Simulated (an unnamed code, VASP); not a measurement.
# MoS2: VASP beside the unnamed code, part 3 of 3

One calculation is typed for both programs; each brings its own data sets. How far apart do they land? The cell is taken from a series of runs on this material, whose earlier steps may have relaxed, scaled, displaced or heated it; both programs get it as it stands.

VASP 6.6.1 and the unnamed code.

So far: Starting point; VASP: zone-centre phonons, LDA.

## (3) the unnamed code: zone-centre phonons, LDA

Level of this step: the unnamed code beside VASP: Kohn-Sham DFT, plane waves, LDA (unnamed code).

The unnamed code runs on its default PAW (the set named soft_2) files.

The same cell, functional (in two slightly different forms) and mesh now go to the unnamed code, which takes its cutoff from its data sets.

Input file input.yaml:

```yaml
crystal:
  lattice:
    - [3.1228738283, 0.0, 0.0]
    - [-1.5614369149, 2.7044880677, 0.0]
    - [0.0, 0.0, 12.0766028626]
  atoms:
    - { symbol: Mo, position: [0.3333333333, 0.6666666667, 0.25] }
    - { symbol: Mo, position: [0.6666666667, 0.3333333333, 0.75] }
    - { symbol: S, position: [0.3333333333, 0.6666666667, 0.6212847525] }
    - { symbol: S, position: [0.6666666667, 0.3333333333, 0.1212847525] }
    - { symbol: S, position: [0.3333333333, 0.6666666667, 0.8787152475] }
    - { symbol: S, position: [0.6666666667, 0.3333333333, 0.3787152475] }
kpoints:
  mp_grid: { grid: [9, 9, 2] }
hamiltonian:
  xc: lda
scf:
  occupations: { method: fixed }
output:
  eigenvalues: true
phonons:
  method: dfpt
  dielectric: true
  rigid_motions: translations
```

Command:

```sh
$ dft run input.yaml --threads 4 --pin off --max-ram 16384MiB --backend cpu --events-out ev --progress --plain --runs-dir out
```

Numbers of over 12 decimals in the logs are rounded to 6 here.

The program printed:

```text
Engine: dft, x86_64-unknown-linux-gnu
Pseudopotentials: kind: paw
Pseudopotential: Mo, paw, valence charge 14, recommended cutoff 420 eV (normal), Mo.paw
Pseudopotential: S, paw, valence charge 6, recommended cutoff 420 eV (normal), S.paw
Functional definition: SPW92
  exchange = slater_x
  correlation = pw_c
Crystal: 6 atoms, lattice volume = 101.996 Å³
Basis set: ecut = 420 eV, 1997 PW (Γ), exchange–correlation on 48×48×180 points (8 copies of the dense FFT grid, shifted against one another)
Bands: 32, of which v1, the nominal top of the filled ones, is band 26 counted from 1 (25 counted from 0)
Symmetry: 24 space group operations
k-points: 50 of 162 (irreducible under 2 space group operations, time reversal used)
Non-local potential: Mo, projectors of the file, l = 0: 3, l = 1: 2, l = 2: 2, l = 3: 1
Non-local potential: S, projectors of the file, l = 0: 2, l = 1: 2, l = 2: 2
PAW form: soft (Blöchl's): semilocal exchange-correlation on the pseudo side does not see the compensation charge
PAW frozen core: Mo, regenerated for the run's functional, and the local potential with it (the file was generated under x = pbe(κ = 0.804, μ = 0.219515), c = pbe(β = 0.066725))
PAW frozen core: S, regenerated for the run's functional, and the local potential with it (the file was generated under x = pbe(κ = 0.804, μ = 0.219515), c = pbe(β = 0.066725))
PAW one-centre angular grid: Mo, 590 points (default); XC on 64 Gauss nodes
PAW one-centre angular grid: S, 110 points (default); XC on 64 Gauss nodes
Initial density: superposition of atomic densities (neutral atoms: chi_scale 0, normalization atom), corrected by the library's trained network
Initial wavefunctions: pseudopotential atomic-orbital guess
Functional: x = slater, c = lda
SCF iter   1: F=—  HF=-13169.777254 eV  |F-HF|=—  |Δ(HF+E_count)|=         —  Δρ=7.73e-3  dr2=2.69e-2  ethr=1.77e-3  ⟨swp⟩=5.0  Hψ=5877  notcnv=0  defer=166
preconditioner: auto → Resta (q_TF=auto, 2.439 Å⁻¹)  ε∞=8.8  [insulator: Δε(μ)=0.812 eV  Ē_g=7.912 eV  n_scr=26 (ndim 8)  ℏωp=22.1 eV  f_vac=0.009  ε∞_Penn≈8.8]
SCF iter   2: F=—  HF=-13169.778364 eV  |F-HF|=—  |Δ(HF+E_count)|=   1.11e-3  Δρ=4.27e-3  dr2=6.27e-3  ethr=5.18e-5  ⟨swp⟩=2.2  Hψ=2923  notcnv=0  defer=198
SCF iter   3: F=—  HF=-13169.778783 eV  |F-HF|=—  |Δ(HF+E_count)|=   4.19e-4  Δρ=1.69e-3  dr2=1.80e-3  ethr=1.21e-5  ⟨swp⟩=2.2  Hψ=2092  notcnv=0  defer=198
SCF iter   4: F=—  HF=-13169.778710 eV  |F-HF|=—  |Δ(HF+E_count)|=   7.27e-5  Δρ=2.16e-4  dr2=1.40e-4  ethr=3.46e-6  ⟨swp⟩=2.0  Hψ=2116  notcnv=0  defer=190
SCF iter   5: F=—  HF=-13169.778696 eV  |F-HF|=—  |Δ(HF+E_count)|=   1.41e-5  Δρ=5.71e-5  dr2=3.74e-6  ethr=2.70e-7  ⟨swp⟩=2.0  Hψ=2175  notcnv=0  defer=84
SCF iter   6: F=—  HF=-13169.778699 eV  |F-HF|=—  |Δ(HF+E_count)|=   3.35e-6  Δρ=1.70e-5  dr2=3.31e-7  ethr=7.19e-9  ⟨swp⟩=2.2  Hψ=2206  notcnv=0  defer=70
SCF iter   7: F=—  HF=-13169.778699 eV  |F-HF|=—  |Δ(HF+E_count)|=   3.61e-8  Δρ=2.74e-6  dr2=9.90e-9  ethr=6.36e-10  ⟨swp⟩=2.5  Hψ=2442  notcnv=0  defer=70
SCF iter   8: F=—  HF=-13169.778699 eV  |F-HF|=—  |Δ(HF+E_count)|=   2.42e-9  Δρ=5.54e-7  dr2=3.10e-10  ethr=1.90e-11  ⟨swp⟩=2.0  Hψ=2223  notcnv=0  defer=70
SCF iter   9: F=-13169.778699 eV  HF=-13169.778699 eV  |F-HF|=7.28e-12  |Δ(HF+E_count)|=  1.31e-10  Δρ=1.35e-7  dr2=2.19e-11  ethr=1.00e-12  ⟨swp⟩=11.5  Hψ=9811  notcnv=0
SCF 1 converged in 9 iterations: F = -13169.778699 eV  dr2 = 2.19e-11
  greatest PAW one-centre occupation: 0.999 electrons in one spin orbital (limit 2), on the Mo atom at site 1 (counted from 0), in its partial waves of l = 0
NSCF: frozen V_eff on 4 k-points
DFPT response loops at Γ: preconditioner auto → Resta (q_TF=auto, 2.439 Å⁻¹)  ε∞=8.6 (no band partly filled); β = 1.00, the filter's whole step (`scf.mixing.beta` (0.50) is not read by the response loops at its default; to damp them type it under 1.00, their step now; it binds the ground state too); Broyden in place of MSR1
── the response to a field inside a basis, on 10×10×2 k-points: an SCF that follows is theirs, and a resumed run solves both again ──
Bands: 27, of which v1, the nominal top of the filled ones, is band 26 counted from 1 (25 counted from 0)
k-points: 30 of 200 (irreducible under 8 space group operations)
Initial density: handed on by an earlier stage of this run
Initial wavefunctions: pseudopotential atomic-orbital guess (no wavefunctions were taken with the density)
Eigensolver: Dense (30 Hₖ)
SCF iter   1: F=—  HF=-13169.731666 eV  |F-HF|=—  |Δ(HF+E_count)|=         —  Δρ=2.37e-4  dr2=1.39e-5  ethr=1.00e-1
preconditioner: auto → Resta (q_TF=auto, 2.439 Å⁻¹)  ε∞=10.4  [insulator: Δε(μ)=0.993 eV  Ē_g=7.208 eV  n_scr=26 (ndim 8)  ℏωp=22.1 eV  f_vac=0.006  ε∞_Penn≈10.4]
SCF iter   2: F=—  HF=-13169.731670 eV  |F-HF|=—  |Δ(HF+E_count)|=   3.52e-6  Δρ=1.32e-4  dr2=4.79e-6  ethr=2.68e-8
SCF iter   3: F=-13169.731671 eV  HF=-13169.731671 eV  |F-HF|=2.79e-9  |Δ(HF+E_count)|=   1.50e-6  Δρ=8.54e-6  dr2=4.93e-8  ethr=9.21e-9
SCF 1 converged in 3 iterations: F = -13169.731671 eV  dr2 = 4.93e-8
DFPT response loops at Γ: preconditioner auto → Resta (q_TF=auto, 2.439 Å⁻¹)  ε∞=7.8 (no band partly filled); β = 1.00, the filter's whole step (`scf.mixing.beta` (0.50) is not read by the response loops at its default; to damp them type it under 1.00, their step now; it binds the ground state too); Broyden in place of MSR1
WARN: field response: ε∞ stands inside a basis, on 10×10×2 points; the force constants stand on the 9×9×2 k-mesh, whose period is 13.29 times the interband length at k = (0.3333, 0.3333, 0.0000), direct gap 1.760 eV, under 14: take them and everything formed from them as unconverged, and compare with a denser kpoints.mp_grid
SCF converged after 9 iterations
Free energy (F): -13169.778699 eV
Harris-Foulkes:  -13169.778699 eV  (|F-HF|=7.28e-12)
Internal energy: -13169.778699 eV  (E = F + TS)
E sigma→0 (E₀):  -13169.778699 eV
Fermi energy:    11.540224 eV
--- Per-component energies (eV) ---
  E_band       = -284.154932
  E_kinetic    = 1319.480317
  E_local      = -3798.531601  (includes V_loc(G=0)·N_el)
  E_nonlocal   = 412.818740
  E_hartree    = 1456.013689
  E_xc         = -753.947564
  E_vxc        = -813.554372  (∫ρ·V_xc dr)
  E_paw        = -8453.768919  (= ΣΔE_a)
  E_vpaw       = -316.395625  (= ΣTr[D̂ρ^β])
  E_aug_tail   = 0.000047  (compensation charges beyond the density's cutoff)
  E_ewald      = -3353.401830
  E_core_change = 1.558423  (= ΣΔE_core)
  E_smearing   = -0.000000  (= −TS)
  E_closure    = 0.000000  (closes the sum)
  Σ components = -13169.778699   (vs F -13169.778699, Δ=0.00e0)
--- Band table (eV; the first three rows and the last of 50) ---
  k-point 0: bands = [... 22 lower, 9.3283, 10.1378, 10.3969, 11.5402, 13.6708, 13.6708, 13.7021, 13.7021, ... 2 higher]
  k-point 1: bands = [... 22 lower, 9.3000, 9.3000, 11.2510, 11.2510, 13.6751, 13.6751, 13.6751, 13.6751, ... 2 higher]
  k-point 2: bands = [... 22 lower, 9.4225, 10.1697, 10.5538, 11.1423, 13.4565, 13.4713, 13.5752, 13.6170, ... 2 higher]
  k-point 49: bands = [... 22 lower, 9.3340, 9.3340, 10.0675, 10.0675, 12.8466, 12.8466, 13.5912, 13.5912, ... 2 higher]
--- Phonons (Γ-DFPT): 4 representative perturbations + reference, on 50 of 162 k-points (Σ response iterations 12) ---
  k mesh reduced under 2 symmetry operations, with k and −k counted as one. Each operation leaves every solved perturbation unchanged. A smaller set is not considered because the run solves the response to a homogeneous field
  ASR residual: 4.132e-5 → 0.000e0 eV/Å²; symmetrization residual: 4.646e-6 eV/Å²
  ASR residual per site (eV/Å²): 3.69e-5 3.69e-5 4.13e-5 4.13e-5 4.13e-5 4.13e-5
  Γ frequencies (cm⁻¹): 0.00 0.00 0.00 35.24 35.24 55.55 287.60 287.60 290.16 290.16 388.29 388.29 388.75 388.75 409.06 413.37 470.35 474.27
  ε∞ (high-frequency dielectric tensor):
       15.429923     0.000000    -0.000000
        0.000000    15.429923     0.000000
       -0.000000     0.000000     7.360493
  ε⁰ (static dielectric tensor: ions relaxed, cell fixed):
       15.651788     0.000000     0.000000
        0.000000    15.651788     0.000000
        0.000000     0.000000     7.441234
  ε⁰ − ε∞ (ionic part):
        0.221865     0.000000     0.000000
        0.000000     0.221865     0.000000
        0.000000     0.000000     0.080741
  softest optical mode at Γ: 35.24 cm⁻¹; the repairs (sum rule, projections) moved no ω² at Γ by more than (1.03 cm⁻¹)²
  Born effective charges Z* (e; rows j = field, columns β = displacement):
    site 0:
        -1.15569   -0.00000   -0.00000
        -0.00000   -1.15569   -0.00000
        -0.00000   -0.00000   -0.84353
    site 1:
        -1.15569   -0.00000   -0.00000
        -0.00000   -1.15569   -0.00000
        -0.00000   -0.00000   -0.84353
    site 2:
         0.57785    0.00000   -0.00000
         0.00000    0.57785   -0.00000
        -0.00000   -0.00000    0.42176
    site 3:
         0.57785    0.00000    0.00000
         0.00000    0.57785    0.00000
         0.00000    0.00000    0.42176
    site 4:
         0.57785    0.00000    0.00000
         0.00000    0.57785    0.00000
         0.00000    0.00000    0.42176
    site 5:
[...]
Z* charge neutrality: 2.545e-2 e pre-enforcement
  solved inside a basis spanned on kpoints, on 10×10×2 k-points, its susceptibility summed on 16×16×4: ε∞ is read to err by 8.8e-2, Z* by 2.2e-2 e (field_mesh: kpoints solves on kpoints); Z* is corrected for what the basis lacks
  optical modes at Γ without the LO–TO term, one row a degenerate level:
      ω (cm⁻¹)  modes    IR ((D/Å)²/amu)
[...]
optical modes at Γ + LO–TO along q̂ = [1.0000, 0.0000, 0.0000]:
      ω (cm⁻¹)  modes    IR ((D/Å)²/amu)
[...]
optical modes at Γ + LO–TO along q̂ = [0.0000, 1.0000, 0.0000]:
      ω (cm⁻¹)  modes    IR ((D/Å)²/amu)
[...]
optical modes at Γ + LO–TO along q̂ = [0.0000, 0.0000, 1.0000]:
      ω (cm⁻¹)  modes    IR ((D/Å)²/amu)
[...]
287.60      2             0.0000
        290.16      2             0.0000
        388.29      2             0.0000
        388.75      2             3.2069
        409.06      1             0.0000
        413.37      1             0.0000
        472.92      1             0.8542
        474.27      1             0.0000
```

Elapsed: 80 s, on 4 threads of Intel Xeon Platinum 8259CL at 2.50GHz (Skylake/Cascade Lake), shared host; peak memory 1.1 GiB.

## (4) Side by side

Known differences besides the potentials themselves: fixed occupations in the unnamed code, narrow Gaussian smearing in VASP; VASP's response is taken on the typed mesh, the unnamed code refines its own for the field response alone; the cutoff is 420 eV in the unnamed code and 500 eV in VASP; VASP's log shows a relativistic correction to its local exchange, the unnamed code's none. Total energies have different zeros and are not compared.

The two programs side by side:

```
                                     quantity  unnamed  VASP  difference
                                        ε∞ xx   15.43  15.45     -0.14 %
                                        ε∞ yy   15.43  15.45     -0.14 %
                                        ε∞ zz    7.36   7.42     -0.86 %
Born charge of Mo1 (mean of the diagonal) (e)   -1.05  -1.02       -0.03
 Born charge of S3 (mean of the diagonal) (e)    0.53   0.51       +0.02
                   optical mode 1 to 2 (cm⁻¹)    35.2   35.7        -0.4
                        optical mode 3 (cm⁻¹)    55.5   54.9     +1.12 %
                   optical mode 4 to 5 (cm⁻¹)   287.6  287.2     +0.15 %
                   optical mode 6 to 7 (cm⁻¹)   290.2  290.3     -0.04 %
                   optical mode 8 to 9 (cm⁻¹)   388.3  388.0     +0.06 %
                 optical mode 10 to 11 (cm⁻¹)   388.8  388.5     +0.05 %
                       optical mode 12 (cm⁻¹)   409.1  408.3     +0.17 %
                       optical mode 13 (cm⁻¹)   413.4  412.6     +0.19 %
                       optical mode 14 (cm⁻¹)   470.4  470.5     -0.02 %
                       optical mode 15 (cm⁻¹)   474.3  475.4     -0.24 %
```

Modes are paired by rising frequency, not by their patterns, so a pair may set unlike modes beside each other; they are those without the splitting of longitudinal modes.

## (5) Summary of results

```json
{
 "r.m.s. difference of the optical zone-centre modes, each program's sorted by frequency (zone-centre phonons, LDA)": "0.51 cm⁻¹",
 "difference in optical mode 3 (zone-centre phonons, LDA)": "+1.1 %"
}
```

In words: The r.m.s. difference of the optical zone-centre modes, each program's sorted by frequency is 0.51 cm⁻¹ (zone-centre phonons, LDA). Among the rows given in per cent, the largest difference of the zone-centre phonons, LDA pair is in optical mode 3, +1.1 %. How closely two codes agree says nothing of how well the functional describes the real material.

[Lines on the potential files, build, host, timing and source positions are cut from VASP's logs without a mark.]

[Logs are printed without paths, hosts, clocks, repeated set-up lines and the standing remarks that a program may print on its own settings, such as how far it seeks lower states.]

[Hosts, paths, dates, database ids (printed as entryN), source tags and the programs' standing remarks are cut or masked in the printed files.]

[VASP runs that did not converge can be left out without a line of their own.]
